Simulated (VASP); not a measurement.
## Dynamics of MoS2 at finite temperature

Aim: follow MoS2 in time and read averages from the run. The start is a cell from a database of measured crystal structures.

Method: PBE, no spin polarisation; plane waves and PAW (Mo, S), in VASP 6.6.1.

## (1) Starting point

It takes space group R3m (No. 160, trigonal). Conventional cell: a = 3.160 Å, b = 3.160 Å, c = 18.450 Å, α = 90.00°, β = 90.00°, γ = 120.00°. Nearest to Mo lie 6 S at 2.39 Å. Nearest to S lie 3 Mo at 2.39 Å. Nearest to S lie 3 Mo at 2.39 Å. Farther neighbours and most contacts between anions are not listed.

Coordinates:

```xyz
3
Lattice="1.5800 0.9122 6.1500 -1.5800 0.9122 6.1500 0.0000 -1.8244 6.1500" Properties=species:S:1:pos:R:3 pbc="T T T"
Mo    0.0000    0.0000    0.0000
S     0.0000    0.0000    7.6936
S     0.0000    0.0000    4.6125
```

## (2) Relax the host

The later steps need the crystal at this functional's own lattice; a raised cutoff keeps the stress reliable while the cell changes.

INCAR

```
SYSTEM = MoS2
PREC = Accurate
ENCUT = 350
EDIFF = 1E-06
NELM = 120
ISMEAR = 0
SIGMA = 0.1
LREAL = .FALSE.
ALGO = Normal
GGA = PE
NBANDS = 15
LASPH = .TRUE.
LORBIT = 11
LWAVE = .FALSE.
LCHARG = .FALSE.
KPAR = 4
IBRION = 2
NSW = 40
ISIF = 3
EDIFFG = -0.02
POTIM = 0.4
```

POSCAR

```
MoS2
1.0
    1.5800000000      0.9122134253      6.1500000000
   -1.5800000000      0.9122134253      6.1500000000
    0.0000000000     -1.8244268506      6.1500000000
Mo S
1 2
Direct
    0.0000000000      0.0000000000      0.0000000000
    0.4170000000      0.4170000000      0.4170000000
    0.2500000000      0.2500000000      0.2500000000
```

KPOINTS

```
Automatic mesh
0
Gamma
7 7 7
0 0 0
```

The projector-augmented-wave data sets are Mo and S (PBE family, release 64).

On the command line:

```
$ mpirun -np 4 vasp_std
```

The program printed:

```text
[banner, memory and clock lines left out]
running    4 mpi-ranks, on    1 nodes
 distrk:  each k-point on    1 cores,    4 groups
 distr:  one band on    1 cores,    1 groups

 POSCAR found type information on POSCAR MoS
 POSCAR found :  2 types and       3 ions
 LDA part: xc-table for (Slater+PW92), standard interpolation
 POSCAR, INCAR and KPOINTS ok, starting setup
 FFT: planning ... GRIDC
 FFT: planning ... GRID_SOFT
 FFT: planning ... GRID
 WAVECAR not read
 entering main loop
       N       E                     dE             d eps       ncg     rms          rms(c)
DAV:   1     0.600233002229E+02    0.60023E+02   -0.63391E+03  1352   0.751E+02
DAV:   2    -0.195470960185E+02   -0.79570E+02   -0.74923E+02  1713   0.183E+02
DAV:   3    -0.231978217829E+02   -0.36507E+01   -0.36308E+01  1642   0.415E+01
DAV:   4    -0.232384020592E+02   -0.40580E-01   -0.40562E-01  1839   0.483E+00
DAV:   5    -0.232392012520E+02   -0.79919E-03   -0.79911E-03  1712   0.651E-01    0.266E+01
DAV:   6    -0.220920118693E+02    0.11472E+01   -0.43284E+00  1558   0.162E+01    0.924E+00
DAV:   7    -0.218616265436E+02    0.23039E+00   -0.17069E+00  1546   0.122E+01    0.745E+00
DAV:   8    -0.217354420874E+02    0.12618E+00   -0.22339E-01  1691   0.418E+00    0.148E+00
DAV:   9    -0.217362387242E+02   -0.79664E-03   -0.29425E-02  1691   0.126E+00    0.536E-01
DAV:  10    -0.217352971329E+02    0.94159E-03   -0.57287E-03  1664   0.562E-01    0.107E-01
DAV:  11    -0.217352266231E+02    0.70510E-04   -0.55980E-04  1768   0.213E-01    0.225E-02
DAV:  12    -0.217352395098E+02   -0.12887E-04   -0.29687E-05  1747   0.401E-02    0.161E-02
DAV:  13    -0.217352561840E+02   -0.16674E-04   -0.21027E-05  1684   0.305E-02    0.924E-03
DAV:  14    -0.217352559695E+02    0.21450E-06   -0.79215E-07  1580   0.695E-03
   1 F= -.21735256E+02 E0= -.21735256E+02  d E =-.217353E+02
 curvature:   0.00 expect dE= 0.000E+00 dE for cont linesearch  0.000E+00
 trial: gam= 0.00000 g(F)=  0.205E-01 g(S)=  0.125E+00 ort = 0.000E+00 (trialstep = 0.100E+01)
 search vector abs. value=  0.146E+00
 bond charge predicted
       N       E                     dE             d eps       ncg     rms          rms(c)
DAV:   1    -0.218958121633E+02   -0.16056E+00   -0.63000E+00  1544   0.161E+01    0.533E+00
DAV:   2    -0.217478769040E+02    0.14794E+00   -0.28565E-01  1593   0.327E+00    0.293E+00
DAV:   3    -0.217037832843E+02    0.44094E-01   -0.13567E-01  1691   0.191E+00    0.857E-01
DAV:   4    -0.217015485558E+02    0.22347E-02   -0.76986E-03  1677   0.837E-01    0.516E-01
DAV:   5    -0.217015320848E+02    0.16471E-04   -0.18151E-03  1733   0.340E-01    0.413E-01
DAV:   6    -0.217013358464E+02    0.19624E-03   -0.59836E-04  1579   0.185E-01    0.216E-02
DAV:   7    -0.217013249049E+02    0.10941E-04   -0.53025E-05  1803   0.568E-02    0.274E-02
DAV:   8    -0.217013246358E+02    0.26902E-06   -0.77114E-06  1677   0.185E-02
   2 F= -.21701325E+02 E0= -.21701325E+02  d E =0.339313E-01
[... from here on, the cycles between the ionic steps are left out ...]
   3 F= -.21763165E+02 E0= -.21763165E+02  d E =-.279088E-01
   4 F= -.21763167E+02 E0= -.21763167E+02  d E =-.279114E-01
   5 F= -.21765060E+02 E0= -.21765060E+02  d E =-.189252E-02
   6 F= -.21769667E+02 E0= -.21769667E+02  d E =-.649914E-02
   7 F= -.21774245E+02 E0= -.21774245E+02  d E =-.110775E-01
   8 F= -.21775496E+02 E0= -.21775496E+02  d E =-.125092E-02
   9 F= -.21778531E+02 E0= -.21778531E+02  d E =-.428569E-02
  10 F= -.21781445E+02 E0= -.21781445E+02  d E =-.720032E-02
  11 F= -.21781535E+02 E0= -.21781535E+02  d E =-.728989E-02
  12 F= -.21783182E+02 E0= -.21783182E+02  d E =-.164765E-02
  13 F= -.21784364E+02 E0= -.21784364E+02  d E =-.282935E-02
  14 F= -.21784989E+02 E0= -.21784989E+02  d E =-.624724E-03
  15 F= -.21785030E+02 E0= -.21785030E+02  d E =-.665574E-03
  16 F= -.21785328E+02 E0= -.21785328E+02  d E =-.298331E-03
  17 F= -.21785393E+02 E0= -.21785393E+02  d E =-.362802E-03
 curvature:  -1.05 expect dE=-0.106E-03 dE for cont linesearch -0.769E-07
 trial: gam= 0.10021 g(F)=  0.604E-04 g(S)=  0.410E-04 ort = 0.100E-04 (trialstep = 0.698E+00)
 search vector abs. value=  0.117E-03
 bond charge predicted
       N       E                     dE             d eps       ncg     rms          rms(c)
DAV:   1    -0.217854515442E+02   -0.58045E-04   -0.41627E-03  1320   0.377E-01    0.439E-02
DAV:   2    -0.217854419845E+02    0.95597E-05   -0.12966E-04  1754   0.910E-02    0.216E-02
DAV:   3    -0.217854366882E+02    0.52963E-05   -0.10538E-05  1747   0.295E-02    0.965E-03
DAV:   4    -0.217854342509E+02    0.24373E-05   -0.46455E-06  1677   0.145E-02    0.576E-03
DAV:   5    -0.217854335928E+02    0.65806E-06   -0.12144E-06  1255   0.695E-03
  18 F= -.21785434E+02 E0= -.21785434E+02  d E =-.410402E-04
 trial-energy change:   -0.000041  1 .order   -0.000042   -0.000072   -0.000012
 step:   0.8373(harm=  0.8373)  dis= 0.00096  next Energy=   -21.785435 (dE=-0.429E-04)
 reached required accuracy - stopping structural energy minimisation
```

Wall time 7.6 min (4 MPI ranks of AMD EPYC 7R43, shared host); peak memory 0.85 GiB; 30 min of CPU time.

The logs omit lines about the potential files and the build; timing stands in the text.

OUTCAR, selected parts (step 2):

```text
ion  position               nearest neighbor table
   1  0.000  0.000  0.000-   3 2.39   3 2.39   3 2.39   2 2.39   2 2.39   2 2.39
   2  0.417  0.417  0.417-   1 2.39   1 2.39   1 2.39
   3  0.250  0.250  0.250-   1 2.39   1 2.39   1 2.39

  LATTYP: Found a trigonal (rhomboedric) cell.
 ALAT       =     6.4149071181
 COS(alpha) =     0.8786713335

 Subroutine GETGRP returns: Found  6 space group operations
 (whereof  6 operations were pure point group operations)

The static configuration has the point symmetry C_3v.

 Found     44 irreducible k-points:

   k-points           NKPTS =     44   k-points in BZ     NKDIM =     44   number of bands    NBANDS=     15

   dimension x,y,z NGX =    40 NGY =   40 NGZ =   40
   dimension x,y,z NGXF=    80 NGYF=   80 NGZF=   80

   ENCUT  =  350.0 eV  25.72 Ry    5.07 a.u.   9.79  9.79  9.79*2*pi/ulx,y,z

   NELECT =      18.0000    total number of electrons

 k-points in reciprocal lattice and weights: Automatic mesh
   0.00000000  0.00000000  0.00000000       0.003
   0.14285714 -0.00000000 -0.00000000       0.017
   0.28571429 -0.00000000  0.00000000       0.017
   0.42857143 -0.00000000  0.00000000       0.017
   0.14285714  0.14285714 -0.00000000       0.017
   0.28571429  0.14285714 -0.00000000       0.035
   0.42857143  0.14285714  0.00000000       0.035
  -0.42857143  0.14285714 -0.00000000       0.035
  -0.28571429  0.14285714  0.00000000       0.035
[...]
0.42857143  0.42857143  0.42857143       0.006
  -0.42857143  0.42857143  0.42857143       0.017

 average (electrostatic) potential at core
       1 -39.2252       2 -87.0814       3 -87.0807

 E-fermi :   5.0650

 k-point     1 :       0.0000    0.0000    0.0000
  band No.  band energies     occupation
    ...
      5       1.6062      2.00000
      6       2.7157      2.00000
      7       2.7157      2.00000
      8       3.1912      2.00000
      9       3.8537      2.00000
     10       6.9719      0.00000
     11       6.9719      0.00000
     12       7.2395      0.00000
     13       7.2395      0.00000
     14      10.4319      0.00000
    ...

 k-point     2 :       0.1429   -0.0000   -0.0000
  band No.  band energies     occupation
    ...
      5       1.7234      2.00000
      6       1.9141      2.00000
      7       2.2880      2.00000
      8       3.5050      2.00000
      9       3.8201      2.00000
     10       6.4917      0.00000
     11       6.8685      0.00000
     12       6.9456      0.00000
     13       7.4126      0.00000
     14      11.5050      0.00000
    ...

 k-point     3 :       0.2857   -0.0000    0.0000
  band No.  band energies     occupation
    ...
      5       0.5000      2.00000
      6       1.5617      2.00000
      7       2.6369      2.00000
      8       2.9683      2.00000
      9       3.2841      2.00000
     10       6.2048      0.00000
     11       6.5042      0.00000
     12       7.5628      0.00000
     13       8.0613      0.00000
     14      11.9666      0.00000
    ...

  Total       -0.0238705     -0.0238705      0.0339466      0.0000000     -0.0000000      0.0000000
  in kB       -0.6538824     -0.6538824      0.9298946      0.0000000     -0.0000000      0.0000000
  external PRESSURE =      -0.1259567 kB  Pullay stress =       0.0000000 kB

  energy-cutoff  :      350.00
  volume of cell :       58.49
      direct lattice vectors                 reciprocal lattice vectors
     1.591631759  0.918929024  6.664953490     0.314143015  0.181370554  0.050012852
    -1.591631759  0.918929024  6.664953490    -0.314143015  0.181370554  0.050012852
    -0.000000000 -1.837858049  6.664953490     0.000000000 -0.362741109  0.050012852

 POSITION                                       TOTAL-FORCE (eV/Angst)
 -----------------------------------------------------------------------------------
     -0.00000      0.00000      0.00196        -0.000000     -0.000000      0.008819
     -0.00000      0.00000      8.23011         0.000000      0.000000     -0.012120
     -0.00000      0.00000      5.10450        -0.000000      0.000000      0.003301
 -----------------------------------------------------------------------------------
    total drift:                                0.000000     -0.000000      0.000184

  FREE ENERGIE OF THE ION-ELECTRON SYSTEM (eV)
  ---------------------------------------------------
  free  energy   TOTEN  =       -21.7854335928 eV

  energy  without entropy=      -21.7854335928  energy(sigma->0) =      -21.78543359

 reached required accuracy - stopping structural energy minimisation

 total charge
# of ion       s       p       d       tot
------------------------------------------
    1        0.416   0.598   4.413   5.427
    2        1.365   2.331   0.000   3.696
    3        1.364   2.332   0.000   3.696
--------------------------------------------------
tot          3.145   5.261   4.413  12.819

[... 3 further parts left out ...]
```

CONTCAR:

```
MoS2
   1.00000000000000
     1.5916317588280928    0.9189290243901223    6.6649534897670550
    -1.5916317588280928    0.9189290243901223    6.6649534897670550
    -0.0000000000000000   -1.8378580487802445    6.6649534897670550
  Mo              S
     1     2
Direct
     0.0000981836934799    0.0000981836934799    0.0000981836934799
     0.4116114389212834    0.4116114389212834    0.4116114389212834
     0.2552903773852379    0.2552903773852379    0.2552903773852379
```

This run has no spin polarisation, so a moment on Mo, if there is one, isn't seen. The gap is read on the k-mesh alone, so it is an upper bound where the band edges lie off the mesh. After so large a change of volume the plane waves of the start cell no longer fit, so the final stress carries a basis-set error. The data set Mo keeps the semicore shell frozen, which is cheaper and a little less accurate. The run keeps the 6 symmetry operations of its start, so it cannot find a distortion of lower symmetry.

The steps of the relaxation:

```
step  energy less that of the first step (eV)  largest force (eV/Å)  pressure (GPa)  volume (Å³)
   1                                   0.0000                0.5542            5.28        53.18
   2                                   0.0339                1.0758           -6.37        56.86
   3                                  -0.0279                0.1695            0.14        54.62
   4                                  -0.0279                0.1579            0.25        54.59
   5                                  -0.0298                0.1367            0.20        54.77
   6                                  -0.0344                0.1269            0.08        55.30
   7                                  -0.0390                0.2704           -0.07        56.39
   8                                  -0.0402                0.2244           -0.10        56.48
   9                                  -0.0433                0.0854           -0.17        56.77
  10                                  -0.0462                0.1949           -0.28        57.35
  11                                  -0.0463                0.2568           -0.31        57.47
  12                                  -0.0479                0.2026           -0.06        57.64
  13                                  -0.0491                0.0967            0.42        57.94
  14                                  -0.0497                0.0586            0.10        58.19
  15                                  -0.0498                0.0893           -0.01        58.29
  16                                  -0.0501                0.0472            0.00        58.39
  17                                  -0.0501                0.0323            0.02        58.47
  18                                  -0.0502                0.0121           -0.01        58.49
```

```
conventional cell, symmetrised  before   after   change
                         a (Å)   3.160   3.183   +0.7 %
                         b (Å)   3.160   3.183   +0.7 %
                         c (Å)  18.450  19.995   +8.4 %
              volume (Å³/atom)   17.73   19.50  +10.0 %
```

The atoms that moved most (Å, as changes of fractional coordinates times the final cell):

```
atom     dx     dy      dz  length
  S2  0.000  0.000  -0.108   0.108
  S3  0.000  0.000   0.106   0.106
```

Final coordinates:

```xyz
3
Lattice="1.5916 0.9189 6.6650 -1.5916 0.9189 6.6650 0.0000 -1.8379 6.6650" Properties=species:S:1:pos:R:3 pbc="T T T"
Mo    0.0000    0.0000    0.0020
S     0.0000    0.0000    8.2301
S     0.0000    0.0000    5.1045
```

This step gave:

```
electronic cycles                               : 131
electrons                                       : 18
free energy (TOTEN)                             : -21.79 eV
Fermi energy                                    : 5.065 eV
labelled metallic, from the levels on this mesh : no
gap on the k-mesh                               : 1.389 eV
least direct gap on the k-mesh                  : 2.097 eV
```

The run ended after 18 ionic steps, 0.050 eV below its first step, once forces and stress met EDIFFG = -0.02.

An edge changed by 8 % against the database cell. Without a dispersion term, weakly bound directions of a crystal swell by this much or more.

[end of part 1 of 4]

[Lines on the potential files, build, host, timing and source positions are cut from VASP's logs without a mark.]

[Logs are printed without paths, hosts, clocks, repeated set-up lines and the standing remarks that a program may print on its own settings, such as how far it seeks lower states.]

[Hosts, paths, dates, database ids (printed as entryN), source tags and the programs' standing remarks are cut or masked in the printed files.]

[Runs that stopped without an error message from VASP are left out.]
